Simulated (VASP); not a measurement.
# Co2S3 (P1) in VASP: single point with PBEsol

Aim: the single point of Co2S3 with PBEsol.

Program: VASP 6.6.1. These are calculated values, not measurements. Logs are shortened: lines on timing, memory, paths and dates and some standing lists are left out, and cuts for length are marked.

## (1) The cell of the first run

The typed cell holds 10 atoms: a = 5.667 Å, b = 5.667 Å, c = 5.983 Å, α = 61.74°, β = 61.74°, γ = 60.00°.

## (2) Single point, PBEsol

File INCAR:

```
SYSTEM = Co2S3
PREC = Accurate
ENCUT = 520
EDIFF = 1E-6
ISMEAR = 0
SIGMA = 0.05
LREAL = .FALSE.
LASPH = .TRUE.
NELM = 60
ALGO = Normal
ISIF = 2
LWAVE = .FALSE.
LCHARG = .FALSE.
GGA = PS
NBANDS = 47
```

File KPOINTS:

```
Automatic mesh
0
G
  6 6 6
  0 0 0
```

File POSCAR:

```
Co2S3
1.0
   -2.8333517518      4.9075091899      0.0000000000
   -5.6667035036      0.0000000000      0.0000000000
   -2.8333517518      1.6358363966      5.0096516132
Co S
4 6
Direct
    0.1506082600      0.1506082600      0.5481752200
    0.3493917400      0.3493917400      0.9518247800
    0.6506082600      0.6506082600      0.0481752200
    0.8493917400      0.8493917400      0.4518247800
    0.4471183400      0.0528816600      0.7500000000
    0.0528816600      0.7500000000      0.7500000000
    0.7500000000      0.4471183400      0.7500000000
    0.2651163093      0.5341809931      0.2557098934
    0.9471183400      0.2500000000      0.2500000000
    0.5528816600      0.9471183400      0.2500000000
```

Potentials or basis: VASP PAW PBE potentials, release 64 (Co, S).

On the command line:

```console
cat potpaw_PBE.64/Co/POTCAR potpaw_PBE.64/S/POTCAR > POTCAR
mpirun -np 1 vasp_std > vasp.out
```

OUTCAR:

```text
SYSTEM = Co2S3
   PREC = Accurate
   ENCUT = 520
   EDIFF = 1E-6
   ISMEAR = 0
   LREAL = .FALSE.
   LASPH = .TRUE.
   NELM = 60
   ISIF = 2
   GGA = PS

 ion  position               nearest neighbor table
   1  0.151  0.151  0.548-   8 2.22   6 2.22   5 2.22   7 2.22   9 2.28  10 2.28   2 2.99
   2  0.349  0.349  0.952-   5 2.22   6 2.22   7 2.22   8 2.26  10 2.28   9 2.28   1 2.99
   3  0.651  0.651  0.048-   8 2.20  10 2.22   9 2.22   7 2.28   5 2.28   6 2.28   4 2.99
   4  0.849  0.849  0.452-   9 2.22  10 2.22   7 2.28   6 2.28   5 2.28   8 2.30   3 2.99
   5  0.447  0.053  0.750-   2 2.22   1 2.22   3 2.28   4 2.28
   6  0.053  0.750  0.750-   1 2.22   2 2.22   4 2.28   3 2.28
   7  0.750  0.447  0.750-   2 2.22   1 2.22   3 2.28   4 2.28
   8  0.265  0.534  0.256-   3 2.20   1 2.22   2 2.26   4 2.30
   9  0.947  0.250  0.250-   4 2.22   3 2.22   1 2.28   2 2.28
  10  0.553  0.947  0.250-   3 2.22   4 2.22   2 2.28   1 2.28

  LATTYP: Found a trigonal (rhomboedric) cell.
 ALAT       =     5.9833479050
 COS(alpha) =     0.5515206280

  Lattice vectors:

 A1 = (   0.0000000000,  -3.2716727933,   5.0096516132)
 A2 = (   2.8333517518,   1.6358363966,   5.0096516132)
 A3 = (  -2.8333517518,   1.6358363966,   5.0096516132)

Analysis of symmetry for initial positions (statically):
=====================================================================
 Subroutine PRICEL returns:
 Original cell was already a primitive cell.

 Routine SETGRP: Setting up the symmetry group for a
 trigonal (rhombohedral) supercell.

 Subroutine GETGRP returns: Found  1 space group operations
 (whereof  1 operations were pure point group operations)
 out of a pool of 12 trial point group operations.

The static configuration has the point symmetry C_1 .

Analysis of symmetry for dynamics (positions and initial velocities):
=====================================================================
 Subroutine PRICEL returns:
 Original cell was already a primitive cell.

 Routine SETGRP: Setting up the symmetry group for a
 trigonal (rhombohedral) supercell.

 Subroutine GETGRP returns: Found  1 space group operations
 (whereof  1 operations were pure point group operations)
 out of a pool of 12 trial point group operations.

The dynamic configuration has the point symmetry C_1 .

 Subroutine INISYM returns: Found  1 space group operations
 (whereof  1 operations are pure point group operations),
 and found     1 'primitive' translations

----------------------------------------------------------------------------------------

                                     Primitive cell

  volume of cell :     139.3154

  direct lattice vectors                    reciprocal lattice vectors
    -2.833351752  4.907509190  0.000000000     0.000000000  0.203769359 -0.066538226
    -5.666703504  0.000000000  0.000000000    -0.176469441 -0.101884679 -0.066538226
    -2.833351752  1.635836397  5.009651613     0.000000000  0.000000000  0.199614679

  length of vectors
     5.666703504  5.666703504  5.983347905     0.214357848  0.214357848  0.199614679

  position of ions in fractional coordinates (direct lattice)
     0.150608260  0.150608260  0.548175220
     0.349391740  0.349391740  0.951824780
     0.650608260  0.650608260  0.048175220
     0.849391740  0.849391740  0.451824780
     0.447118340  0.052881660  0.750000000
     0.052881660  0.750000000  0.750000000
     0.750000000  0.447118340  0.750000000
     0.265116309  0.534180993  0.255709893
     0.947118340  0.250000000  0.250000000
     0.552881660  0.947118340  0.250000000

  ion indices of the primitive-cell ions
   primitive index   ion index
                 1           1
                 2           2
                 3           3
                 4           4
                 5           5
                 6           6
                 7           7
                 8           8
                 9           9
                10          10

----------------------------------------------------------------------------------------

 KPOINTS: Automatic mesh

Automatic generation of k-mesh.
 Grid dimensions read from file:
 generate k-points for:    6    6    6

 Generating k-lattice:

  Cartesian coordinates                     Fractional coordinates (reciprocal lattice)
     0.000000000  0.033961560 -0.011089704     0.166666667  0.000000000 -0.000000000
    -0.029411574 -0.016980780 -0.011089704     0.000000000  0.166666667 -0.000000000
     0.000000000  0.000000000  0.033269113     0.000000000  0.000000000  0.166666667

  Length of vectors
     0.035726308  0.035726308  0.033269113

  Shift w.r.t. Gamma in fractional coordinates (k-lattice)
     0.000000000  0.000000000  0.000000000

 Subroutine IBZKPT returns following result:
 ===========================================

 Found    112 irreducible k-points:

 Following reciprocal coordinates:
            Coordinates               Weight
  0.000000  0.000000  0.000000      1.000000
  0.166667  0.000000 -0.000000      2.000000
  0.000000  0.166667  0.000000      2.000000
 -0.166667 -0.166667 -0.166667      2.000000
  0.333333  0.000000 -0.000000      2.000000
  0.000000  0.333333  0.000000      2.000000
[... 16 lines left out ...]
 -0.166667  0.500000  0.000000      2.000000
 -0.333333  0.500000  0.500000      2.000000
 [... further k-points ...]
   k-points           NKPTS =    112   k-points in BZ     NKDIM =    112   number of bands    NBANDS=     47
   number of dos      NEDOS =    301   number of ions     NIONS =     10
   total plane-waves  NPLWV =  84672
   dimension x,y,z NGX =    42 NGY =   42 NGZ =   48
   dimension x,y,z NGXF=    84 NGYF=   84 NGZF=   96
   ions per type =               4   6
   NGX,Y,Z   is equivalent  to a cutoff of  12.32, 12.32, 13.34 a.u.
   NGXF,Y,Z  is equivalent  to a cutoff of  24.64, 24.64, 26.67 a.u.
 SYSTEM =  Co2S3
   PREC   = accura    normal or accurate (medium, high low for compatibility)
   ISTART =      0    job   : 0-new  1-cont  2-samecut
   ICHARG =      2    charge: 1-file 2-atom 10-const
   ISPIN  =      1    spin polarized calculation?
   LNONCOLLINEAR =      F non collinear calculations
   LSORBIT =      F    spin-orbit coupling
   LASPH  =      T    aspherical Exc in radial PAW
   ENCUT  =  520.0 eV  38.22 Ry    6.18 a.u.  10.54 10.54 11.13*2*pi/ulx,y,z
   NELM   =     60;   NELMIN=  2; NELMDL= -5     # of ELM steps
   EDIFF  = 0.1E-05   stopping-criterion for ELM
   LREAL  =      F    real-space projection
   EDIFFG = 0.1E-04   stopping-criterion for IOM
   NSW    =      0    number of steps for IOM
   IBRION =     -1    ionic relax: 0-MD 1-quasi-New 2-CG
   NFREE  =      0    steps in history (QN), initial steepest desc. (CG)
   ISIF   =      2    stress and relaxation
   ISYM   =      2    0-nonsym 1-usesym 2-fastsym
   POTIM  = 0.5000    time-step for ionic-motion
   TEBEG  =    0.0;   TEEND  =   0.0 temperature during run
   PSTRESS=    0.0 pullay stress
   NELECT =      72.0000    total number of electrons
   NUPDOWN=      -1.0000    fix difference up-down
   EMIN   =  10.00;   EMAX   =-10.00  energy-range for DOS
   EFERMI =   0.00;   METHOD = LEGACY
   ISMEAR =     0;   SIGMA  =   0.05  broadening in eV -4-tet -1-fermi 0-gaus
   EFERMI_NEDOS =   21; number of points for ismear=-14 and -15
   IALGO  =     38    algorithm
   IMIX   =      4    mixing-type and parameters
     AMIX     =   0.40;   BMIX     =  1.00
     AMIX_MAG =   1.60;   BMIX_MAG =  1.00
  volume/ion in A,a.u.               =      13.93        94.01
  Fermi-wavevector in a.u.,A,eV,Ry     =   1.313770  2.482665 23.483535  1.725991
  Thomas-Fermi vector in A             =   2.444069
   LORBIT       =      0    0 simple, 1 ext, 2 COOP (PROOUT), +10 PAW based schemes
   GGA     = PS    functional components
   LHFCALC =     F    Hartree Fock is set to
   AEXX    =    0.0000 exact exchange contribution
   IVDW    =     0    specifies the selected vdW correction
   LEPSILON=     F    determine dielectric tensor
   LRPA    =     F    only Hartree local field effects (RPA)
 non-spin polarized calculation
 Gauss-broadening in eV      SIGMA  =   0.05
  energy-cutoff  :      520.00
  volume of cell :      139.32
 maximum number of plane-waves:      3775
   NGX = 21   NGY = 21   NGZ = 23

 number of electron      72.0000004 magnetization

 Free energy of the ion-electron system (eV)
  ---------------------------------------------------
  ext. energy  EPLUGINS =         0.00000000
  ---------------------------------------------------
  free energy    TOTEN  =       -62.55404847 eV

  energy without entropy =      -62.55252044  energy(sigma->0) =      -62.55328446

 E-fermi :   8.1933     XC(G=0): -11.7141

 val. band max:        8.1610409938   @ k =   0.5000   0.5000   0.0000
 cond. band min:       8.1947206740   @ k =  -0.1667   0.0000  -0.1667
 fundamental gap:      0.0336796802
 Fermi energy:         8.1932655284

 k-point     1 :       0.0000    0.0000    0.0000
  band No.  band energies     occupation
      1      -7.7775      2.00000
      2      -5.0375      2.00000
      3      -4.8661      2.00000
      4      -4.8356      2.00000
      5      -4.6317      2.00000
      6      -4.6201      2.00000
[... 39 lines left out ...]
     46      13.9125      0.00000
     47      15.4615      0.00000

 k-point     2 :       0.1667    0.0000   -0.0000
  band No.  band energies     occupation
      1      -7.6386      2.00000
      2      -5.2730      2.00000
      3      -4.9041      2.00000
      4      -4.8549      2.00000
      5      -4.6781      2.00000
      6      -4.6218      2.00000
[... 39 lines left out ...]
     46      13.8682      0.00000
     47      15.0517      0.00000

 k-point     3 :       0.0000    0.1667    0.0000
  band No.  band energies     occupation
      1      -7.6386      2.00000
      2      -5.2749      2.00000
      3      -4.9104      2.00000
      4      -4.8457      2.00000
      5      -4.6863      2.00000
      6      -4.6127      2.00000
[... 39 lines left out ...]
     46      13.8918      0.00000
     47      15.0423      0.00000

 k-point     4 :      -0.1667   -0.1667   -0.1667
  band No.  band energies     occupation
      1      -7.6385      2.00000
      2      -5.2778      2.00000
      3      -4.8834      2.00000
      4      -4.8679      2.00000
      5      -4.6859      2.00000
      6      -4.6157      2.00000
[... 939 lines left out ...]
     46      13.9829      0.00000
     47      14.5008      0.00000

 k-point    23 :      -0.1667    0.5000    0.0000
  band No.  band energies     occupation
      1      -6.7694      2.00000
      2      -6.2892      2.00000
      3      -5.1472      2.00000
      4      -4.9856      2.00000
      5      -4.8971      2.00000
      6      -4.5579      2.00000
[... 39 lines left out ...]
     46      13.9493      0.00000
     47      14.5455      0.00000

 k-point    24 :      -0.3333    0.5000    0.5000
  band No.  band energies     occupation
      1      -6.7705      2.00000
      2      -6.2935      2.00000
      3      -5.1255      2.00000
      4      -4.9944      2.00000
      5      -4.8937      2.00000
      6      -4.5660      2.00000
[... 39 lines left out ...]
     46      13.9751      0.00000
     47      14.4878      0.00000

 [... further k-points ...]

------------------------ aborting loop because EDIFF is reached ----------------------------------------

  FORCE on cell =-STRESS in cart. coord.  units (eV):
  Direction    XX          YY          ZZ          XY          YZ          ZX
  --------------------------------------------------------------------------------------
  -------------------------------------------------------------------------------------
  Total       -4.4545733     -4.9685435     -4.2939404     -0.0995338      0.0672763      0.3885381
  in kB      -51.2291981    -57.1400399    -49.3818616     -1.1446747      0.7737015      4.4683280
  external PRESSURE =     -52.5836999 kB  Pullay stress =       0.0000000 kB

 VOLUME and BASIS-vectors are now :
 -----------------------------------------------------------------------------
  energy-cutoff  :      520.00
  volume of cell :      139.32
      direct lattice vectors                 reciprocal lattice vectors
    -2.833351752  4.907509190  0.000000000     0.000000000  0.203769359 -0.066538226
    -5.666703504  0.000000000  0.000000000    -0.176469441 -0.101884679 -0.066538226
    -2.833351752  1.635836397  5.009651613     0.000000000  0.000000000  0.199614679

 POSITION                                       TOTAL-FORCE (eV/Angst)
 -----------------------------------------------------------------------------------
     -2.83335      1.63584      2.74617         0.182521      0.118181      0.360274
     -5.66670      3.27167      4.76831         0.013899      0.133019     -0.109023
     -5.66670      3.27167      0.24134         0.052418      0.243414      0.165039
     -8.50006      4.90751      2.26348         0.143597      0.246331     -0.154971
     -3.69152      3.42111      3.75724         0.089192      0.039555      0.051843
     -6.52487      1.48639      3.75724        -0.016748     -0.040689      0.016437
     -6.78371      4.90751      3.75724        -0.027575      0.030375     -0.096517
     -4.50273      1.71936      1.28102        -0.567949     -0.919272     -0.175513
     -4.80853      5.05695      1.25241         0.020602      0.052149     -0.028794
     -7.64188      3.12223      1.25241         0.110042      0.096937     -0.028775
 -----------------------------------------------------------------------------------
    total drift:                                0.000093     -0.000087      0.000097

  FREE ENERGIE OF THE ION-ELECTRON SYSTEM (eV)
  ---------------------------------------------------
  free  energy   TOTEN  =       -62.5540484724 eV

  energy  without entropy=      -62.5525204397  energy(sigma->0) =      -62.55328446
```

Wall time 23 min (1 thread of Intel Xeon 6975P-C (Granite Rapids), shared host); peak memory 0.64 GiB.

Results:

```
Free energy            : -62.5540 eV
Pressure               : -5.3 GPa
Largest force          : 1.095 eV/Å
Band gap on the k mesh : zero (bands 36 and 37 overlap by 0.27 eV)
```

Forces in eV/Å, atoms in the order of the input:
```
Co   0.183  0.118  0.360
Co   0.014  0.133 -0.109
Co   0.052  0.243  0.165
Co   0.144  0.246 -0.155
S    0.089  0.040  0.052
S   -0.017 -0.041  0.016
S   -0.028  0.030 -0.097
S   -0.568 -0.919 -0.176
S    0.021  0.052 -0.029
S    0.110  0.097 -0.029
```

Stress tensor (GPa, compression positive):
```
-5.12 -0.11  0.45
-0.11 -5.71  0.08
 0.45  0.08 -4.94
```

Caveat: the cell stands under tension; the PAW data sets were made with another functional, which shifts forces and pressure a little; the run has no spin polarisation. Spin polarisation is off, so any magnetic state and its effect on volume and gap are missing.

The gap in the log of VASP goes by the Fermi energy; the results here count the filled bands.